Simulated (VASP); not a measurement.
Input of a VASP 6.6.1 run:

INCAR

```
PREC = Accurate
ENCUT = 520
EDIFF = 1E-7
ISMEAR = -1
SIGMA = 0.08
LREAL = False
LASPH = True
NELM = 100
ALGO = Normal
ISIF = 2
LWAVE = False
LCHARG = True
GGA = PE
LELF = True
LVHAR = True
NBANDS = 8
```

Contents of KPOINTS:

```
Automatic mesh
0
Gamma
  13 13 13
```

The input POSCAR:

```
Li
1.0
    0.0440400000      2.2240200000      2.2240200000
    2.2240200000      0.0440400000      2.2240200000
    2.2240200000      2.2240200000      0.0440400000
Li
1
Direct
    0.0000000000      0.0000000000      0.0000000000
```

Potentials or basis: VASP PAW PBE potentials, release 64 (Li_sv).

The run is started by

```bash
$ cat potpaw_PBE.64/Li_sv/POTCAR > POTCAR
$ mpirun -np 1 vasp_std > vasp.out
```

Question: What does it give for the band gap on the k mesh?

Answer: Zero (an odd number of electrons rules out a gap without spin polarisation).

Caveat: the cell differs from its parent crystal (equal xy, yz and zx shear strains of +2 %).

Cost: the PBE single point behind this took 24 s of wall time on one MPI rank of Intel Xeon Platinum 8259CL (Skylake/Cascade Lake). The host was shared, so the time is rough.
